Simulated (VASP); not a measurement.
# A VASP study of NbCrP (r2SCAN): structure first, properties next, part 2 of 6

What structure and properties does r2SCAN give NbCrP, and how near are they to the measured ones? The start is a computed cell from the Materials Project.

VASP 6.6.1; r2SCAN, spin-polarised from a ferromagnetic start; plane waves and PAW (Nb_sv, Cr_pv, P).

So far: Starting point; Relaxing cell and atoms (r2SCAN).

### 2. Relaxing cell and atoms (r2SCAN) (continued)

Parts of OUTCAR (step 2):

```text
ion  position               nearest neighbor table
   1  0.530  0.250  0.827-  12 2.61  12 2.61  11 2.62  11 2.62  10 2.71   7 2.83   7 2.83   5 2.86
                             5 2.86   8 2.97   6 3.00
   2  0.030  0.250  0.673-  11 2.61  11 2.61  12 2.62  12 2.62   9 2.71   5 2.83   5 2.83   7 2.86
                             7 2.86   6 2.97   8 3.00
   3  0.970  0.750  0.327-   9 2.61   9 2.61  10 2.62  10 2.62  11 2.71   8 2.83   8 2.83   6 2.86
                             6 2.86   7 2.97   5 3.00
   4  0.470  0.750  0.173-  10 2.61  10 2.61   9 2.62   9 2.62  12 2.71   6 2.83   6 2.83   8 2.86
                             8 2.86   5 2.97   7 3.00
   5  0.357  0.750  0.562-   9 2.33   9 2.33  11 2.40  12 2.42   8 2.69   8 2.69   2 2.83   2 2.83
                             1 2.86   1 2.86   4 2.97   3 3.00
   6  0.143  0.250  0.062-  12 2.33  12 2.33  10 2.40   9 2.42   7 2.69   7 2.69   4 2.83   4 2.83
                             3 2.86   3 2.86   2 2.97   1 3.00
   7  0.857  0.750  0.938-  10 2.33  10 2.33  12 2.40  11 2.42   6 2.69   6 2.69   1 2.83   1 2.83
                             2 2.86   2 2.86   3 2.97   4 3.00
   8  0.643  0.250  0.438-  11 2.33  11 2.33   9 2.40  10 2.42   5 2.69   5 2.69   3 2.83   3 2.83
                             4 2.86   4 2.86   1 2.97   2 3.00
   9  0.270  0.250  0.371-   5 2.33   5 2.33   8 2.40   6 2.42   3 2.61   3 2.61   4 2.62   4 2.62
                             2 2.71
  10  0.770  0.250  0.129-   7 2.33   7 2.33   6 2.40   8 2.42   4 2.61   4 2.61   3 2.62   3 2.62
                             1 2.71
  11  0.730  0.750  0.629-   8 2.33   8 2.33   5 2.40   7 2.42   2 2.61   2 2.61   1 2.62   1 2.62
                             3 2.71
  12  0.230  0.750  0.871-   6 2.33   6 2.33   7 2.40   5 2.42   1 2.61   1 2.61   2 2.62   2 2.62
                             4 2.71

  LATTYP: Found a simple orthorhombic cell.
 ALAT       =     3.5360822200
 B/A-ratio  =     1.7783677865
 C/A-ratio  =     2.0987539709

 Subroutine GETGRP returns: Found  8 space group operations
 (whereof  2 operations were pure point group operations)

The static configuration has the point symmetry S_2 .
 The point group associated with its full space group is D_2h.

 Found     24 irreducible k-points:

   k-points           NKPTS =     24   k-points in BZ     NKDIM =     24   number of bands    NBANDS=     87

   dimension x,y,z NGX =    42 NGY =   24 NGZ =   48
   dimension x,y,z NGXF=    84 NGYF=   48 NGZF=   96

   ENCUT  =  400.0 eV  29.40 Ry    5.42 a.u.  10.25  5.77 12.10*2*pi/ulx,y,z

   NELECT =     120.0000    total number of electrons

 k-points in reciprocal lattice and weights: Automatic mesh
   0.00000000  0.00000000  0.00000000       0.014
   0.25000000  0.00000000  0.00000000       0.028
   0.50000000  0.00000000  0.00000000       0.014
   0.00000000  0.16666667  0.00000000       0.028
   0.25000000  0.16666667  0.00000000       0.056
   0.50000000  0.16666667  0.00000000       0.028
   0.00000000  0.33333333  0.00000000       0.028
   0.25000000  0.33333333  0.00000000       0.056
   0.50000000  0.33333333  0.00000000       0.028
[...]
0.25000000  0.50000000  0.33333333       0.056
   0.50000000  0.50000000  0.33333333       0.028

 average (electrostatic) potential at core
       1 -82.0971       2 -82.0971       3 -82.0971       4 -82.0971       5 -68.9656
       6 -68.9656       7 -68.9656       8 -68.9656       9 -79.9384      10 -79.9384
      11 -79.9384      12 -79.9384

 E-fermi :  12.1360

 spin component 1
 k-point     1 :       0.0000    0.0000    0.0000
  band No.  band energies     occupation
    ...
     59      11.1833      1.00000
     60      11.4188      1.00000
     61      11.5278      1.00000
     62      11.6007      1.00000
     63      11.8839      1.00000
     64      12.3374      0.00000
     65      12.5018      0.00000
     66      12.7700      0.00000
     67      12.9666      0.00000
     68      13.0408      0.00000
    ...

 k-point     2 :       0.2500    0.0000    0.0000
  band No.  band energies     occupation
    ...
     60      11.4735      1.00000
     61      11.6019      1.00000
     62      11.6317      1.00000
     63      12.0294      0.99872
     64      12.1175      0.70019
     65      12.2828      0.00002
     66      12.8058      0.00000
     67      12.9904      0.00000
     68      12.9947      0.00000
     69      13.5811      0.00000
    ...

 k-point     3 :       0.5000    0.0000    0.0000
  band No.  band energies     occupation
    ...
     60      11.4502      1.00000
     61      11.5166      1.00000
     62      11.5166      1.00000
     63      11.8482      1.00000
     64      11.8482      1.00000
     65      12.4981      0.00000
     66      12.4981      0.00000
     67      12.7971      0.00000
     68      12.7971      0.00000
     69      13.9960      0.00000
    ...

 k-point     4 :       0.0000    0.1667    0.0000
  band No.  band energies     occupation
    ...
     59      11.0852      1.00000
     60      11.5109      1.00000
     61      11.7152      1.00000
     62      11.7465      1.00000
     63      11.8085      1.00000
     64      12.3281      0.00000
     65      12.5062      0.00000
     66      12.9002      0.00000
     67      12.9110      0.00000
     68      13.2101      0.00000
    ...

 k-point     5 :       0.2500    0.1667    0.0000
  band No.  band energies     occupation
    ...
     59      11.3051      1.00000
     60      11.4511      1.00000
     61      11.6703      1.00000
     62      11.7057      1.00000
     63      11.8515      1.00000
     64      12.3389      0.00000
     65      12.5575      0.00000
     66      12.6574      0.00000
     67      12.9134      0.00000
     68      13.0023      0.00000
    ...

 k-point     6 :       0.5000    0.1667    0.0000
  band No.  band energies     occupation
    ...
     60      11.3235      1.00000
     61      11.6649      1.00000
     62      11.6649      1.00000
     63      12.0140      0.99972
     64      12.0140      0.99972
     65      12.5125      0.00000
     66      12.5125      0.00000
     67      12.8793      0.00000
     68      12.8793      0.00000
     69      13.7988      0.00000
    ...

  Total        0.0771157      0.1039081      0.0090326     -0.0000000      0.0000000      0.0000000
  in kB        0.7567659      1.0196901      0.0886405     -0.0000000      0.0000000      0.0000000
  external PRESSURE =       0.6216988 kB  Pullay stress =       0.0000000 kB

  energy-cutoff  :      400.00
  volume of cell :      163.26
      direct lattice vectors                 reciprocal lattice vectors
     6.265772083 -0.000000000  0.000000000     0.159597251 -0.000000000  0.000000000
     0.000000000  3.522393337  0.000000000     0.000000000  0.283897880  0.000000000
     0.000000000  0.000000000  7.397400656     0.000000000  0.000000000  0.135182620

 POSITION                                       TOTAL-FORCE (eV/Angst)
 -----------------------------------------------------------------------------------
      3.32554      0.88060      6.11698         0.000631     -0.000000     -0.003667
      0.19266      0.88060      4.97912         0.000631     -0.000000      0.003667
      6.07312      2.64180      2.41828        -0.000631      0.000000     -0.003667
      2.94023      2.64180      1.28042        -0.000631      0.000000      0.003667
      2.23695      2.64180      4.16059        -0.003045      0.000000      0.001085
      0.89593      0.88060      0.46189         0.003045     -0.000000      0.001085
      5.36984      2.64180      6.93551        -0.003045      0.000000     -0.001085
      4.02882      0.88060      3.23681         0.003045     -0.000000     -0.001085
      1.68451      0.88060      2.74064        -0.001916      0.000000     -0.000959
      4.81740      0.88060      0.95806        -0.001916      0.000000      0.000959
      4.58126      2.64180      4.65676         0.001916     -0.000000      0.000959
      1.44837      2.64180      6.43934         0.001916     -0.000000     -0.000959
 -----------------------------------------------------------------------------------
    total drift:                                0.000240      0.000000     -0.000184

  FREE ENERGIE OF THE ION-ELECTRON SYSTEM (eV)
  ---------------------------------------------------
  free  energy   TOTEN  =      -204.6485527299 eV

  energy  without entropy=     -204.6430174908  energy(sigma->0) =     -204.64578511

 reached required accuracy - stopping structural energy minimisation

 total charge
# of ion       s       p       d       tot
------------------------------------------
    1        2.151   6.028   2.466  10.645
    2        2.151   6.028   2.466  10.645
    3        2.151   6.028   2.466  10.645
    4        2.151   6.028   2.466  10.645
    5        0.451   6.377   4.322  11.150
    6        0.451   6.377   4.322  11.150
    7        0.451   6.377   4.322  11.150
    8        0.451   6.377   4.322  11.150
    9        0.986   1.551   0.000   2.537
   10        0.986   1.551   0.000   2.537
   11        0.986   1.551   0.000   2.537
   12        0.986   1.551   0.000   2.537
--------------------------------------------------
tot         14.354  55.824  27.150  97.328

 magnetization (x)
# of ion       s       p       d       tot
------------------------------------------
    1       -0.005  -0.001  -0.088  -0.094
    2       -0.005  -0.001  -0.088  -0.094
    3       -0.005  -0.001  -0.088  -0.094
    4       -0.005  -0.001  -0.088  -0.094
    5        0.031   0.036   1.920   1.986
    6        0.031   0.036   1.920   1.986
    7        0.031   0.036   1.920   1.986
    8        0.031   0.036   1.920   1.986
    9       -0.009  -0.041   0.000  -0.051
   10       -0.009  -0.041   0.000  -0.051
   11       -0.009  -0.041   0.000  -0.051
   12       -0.009  -0.041   0.000  -0.051
--------------------------------------------------
tot          0.066  -0.026   7.326   7.365

[... 6 further parts left out ...]
```

CONTCAR:

```
NbCrP
   1.00000000000000
     6.2657720831882369   -0.0000000000000000    0.0000000000000000
     0.0000000000000000    3.5223933372680989    0.0000000000000000
     0.0000000000000000    0.0000000000000000    7.3974006555053506
  Nb              Cr              P
     4     4     4
Direct
     0.5307473134574202    0.2500000000000000    0.8269098915653400
     0.0307473134574202    0.2500000000000000    0.6730901084346600
     0.9692526865425798    0.7500000000000000    0.3269098815653388
     0.4692526865425798    0.7500000000000000    0.1730901184346612
     0.3570116079682877    0.7500000000000000    0.5624390797628360
     0.1429883920317122    0.2500000000000000    0.0624390797628362
     0.8570116079682879    0.7500000000000000    0.9375609202371640
     0.6429883920317121    0.2500000000000000    0.4375609202371638
     0.2688433390314416    0.2500000000000000    0.3704867947299568
     0.7688433390314419    0.2500000000000000    0.1295132052700431
     0.7311566609685581    0.7500000000000000    0.6295132052700432
     0.2311566609685582    0.7500000000000000    0.8704867947299568
```

The magnetic state follows from one typed start and may not be the lowest. The k-mesh is coarse for a metal. The PAW data sets were made with PBE, which is usual practice but a small mismatch for other functionals. The run keeps the 8 symmetry operations of its start, so it cannot find a distortion of lower symmetry.

The steps of the relaxation:

| step | energy less that of the first step (eV) | largest force (eV/Å) | pressure (GPa) | volume (Å³) |
| --- | --- | --- | --- | --- |
| 1 | 0.0000 | 0.0893 | -2.20 | 165.03 |
| 2 | 0.0184 | 0.0535 | 3.78 | 160.56 |
| 3 | -0.0129 | 0.0520 | 0.05 | 163.25 |
| 4 | -0.0134 | 0.0182 | 0.03 | 163.29 |
| 5 | -0.0134 | 0.0203 | -0.05 | 163.30 |
| 6 | -0.0134 | 0.0199 | 0.02 | 163.30 |
| 7 | -0.0135 | 0.0154 | -0.02 | 163.35 |
| 8 | -0.0135 | 0.0129 | -0.08 | 163.40 |
| 9 | -0.0136 | 0.0037 | 0.06 | 163.26 |

| conventional cell, symmetrised | before | after | change |
| --- | --- | --- | --- |
| a (Å) | 6.288 | 6.266 | -0.4 % |
| b (Å) | 3.536 | 3.522 | -0.4 % |
| c (Å) | 7.421 | 7.397 | -0.3 % |
| volume (Å³/atom) | 13.75 | 13.61 | -1.1 % |

Final coordinates:

```
Nb Cr P
1.0
     6.26577    0.00000    0.00000
     0.00000    3.52239    0.00000
     0.00000    0.00000    7.39740
Nb Cr P
4 4 4
Direct
  0.53075 0.25000 0.82691
  0.03075 0.25000 0.67309
  0.96925 0.75000 0.32691
  0.46925 0.75000 0.17309
  0.35701 0.75000 0.56244
  0.14299 0.25000 0.06244
  0.85701 0.75000 0.93756
  0.64299 0.25000 0.43756
  0.26884 0.25000 0.37049
  0.76884 0.25000 0.12951
  0.73116 0.75000 0.62951
  0.23116 0.75000 0.87049
```

Numbers from this step:

* electrons: 120
* bands: 87
* irreducible k-points: 24
* symmetry operations: 8
* free energy (TOTEN): -204.6486 eV
* energy at zero smearing: -204.6458 eV
* Fermi energy: 12.14 eV
* pressure: 0.06217 GPa
* moment of the cell, from the last line of the log: 7.604 μB
* metallic: yes
* SCF cycles over all ionic steps: 78

Spin moment in the PAW sphere by atom:

| atom | spin moment in the PAW sphere (μB) |
| --- | --- |
| Nb1 | -0.09 |
| Nb2 | -0.09 |
| Nb3 | -0.09 |
| Nb4 | -0.09 |
| Cr5 | 1.99 |
| Cr6 | 1.99 |
| Cr7 | 1.99 |
| Cr8 | 1.99 |
| P9 | -0.05 |
| P10 | -0.05 |
| P11 | -0.05 |
| P12 | -0.05 |

It ends with a largest force of 0.004 eV/Å and a pressure of 0.06 GPa.

Measured cost of this study's runs, whether or not they are used above (VASP, r2SCAN, spin-polarised, NbCrP, 12 atoms, cutoff 400 eV), all on 8 MPI ranks of AMD EPYC 7R43 (Zen 3), shared host:

| run | k-mesh | runs | wall time |
| --- | --- | --- | --- |
| cell relaxation | 4×6×3 | 2 | 4.2 to 19 min each |
| SCF | 4×6×3 | 1 | 4 min |
| SCF and bands | 4×6×3 | 1 | 17 min |
| SCF and DOS | 6×9×5 | 1 | 15 min |
| SCF and field gradients | 4×6×3 | 1 | 5.3 min |

[end of part 2 of 6]

[Lines on the potential files, build, host, timing and source positions are cut from VASP's logs without a mark.]

[Logs are printed without paths, hosts, clocks, repeated set-up lines and the standing remarks that a program may print on its own settings, such as how far it seeks lower states.]

[Hosts, paths, dates, database ids (printed as entryN), source tags and the programs' standing remarks are cut or masked in the printed files.]

[A measured line is paired with the nearest computed mode of its activity, which favours agreement.]

[In band tables of VASP the shares of atoms and orbitals are scaled to a sum of 1 inside the atoms' spheres.]
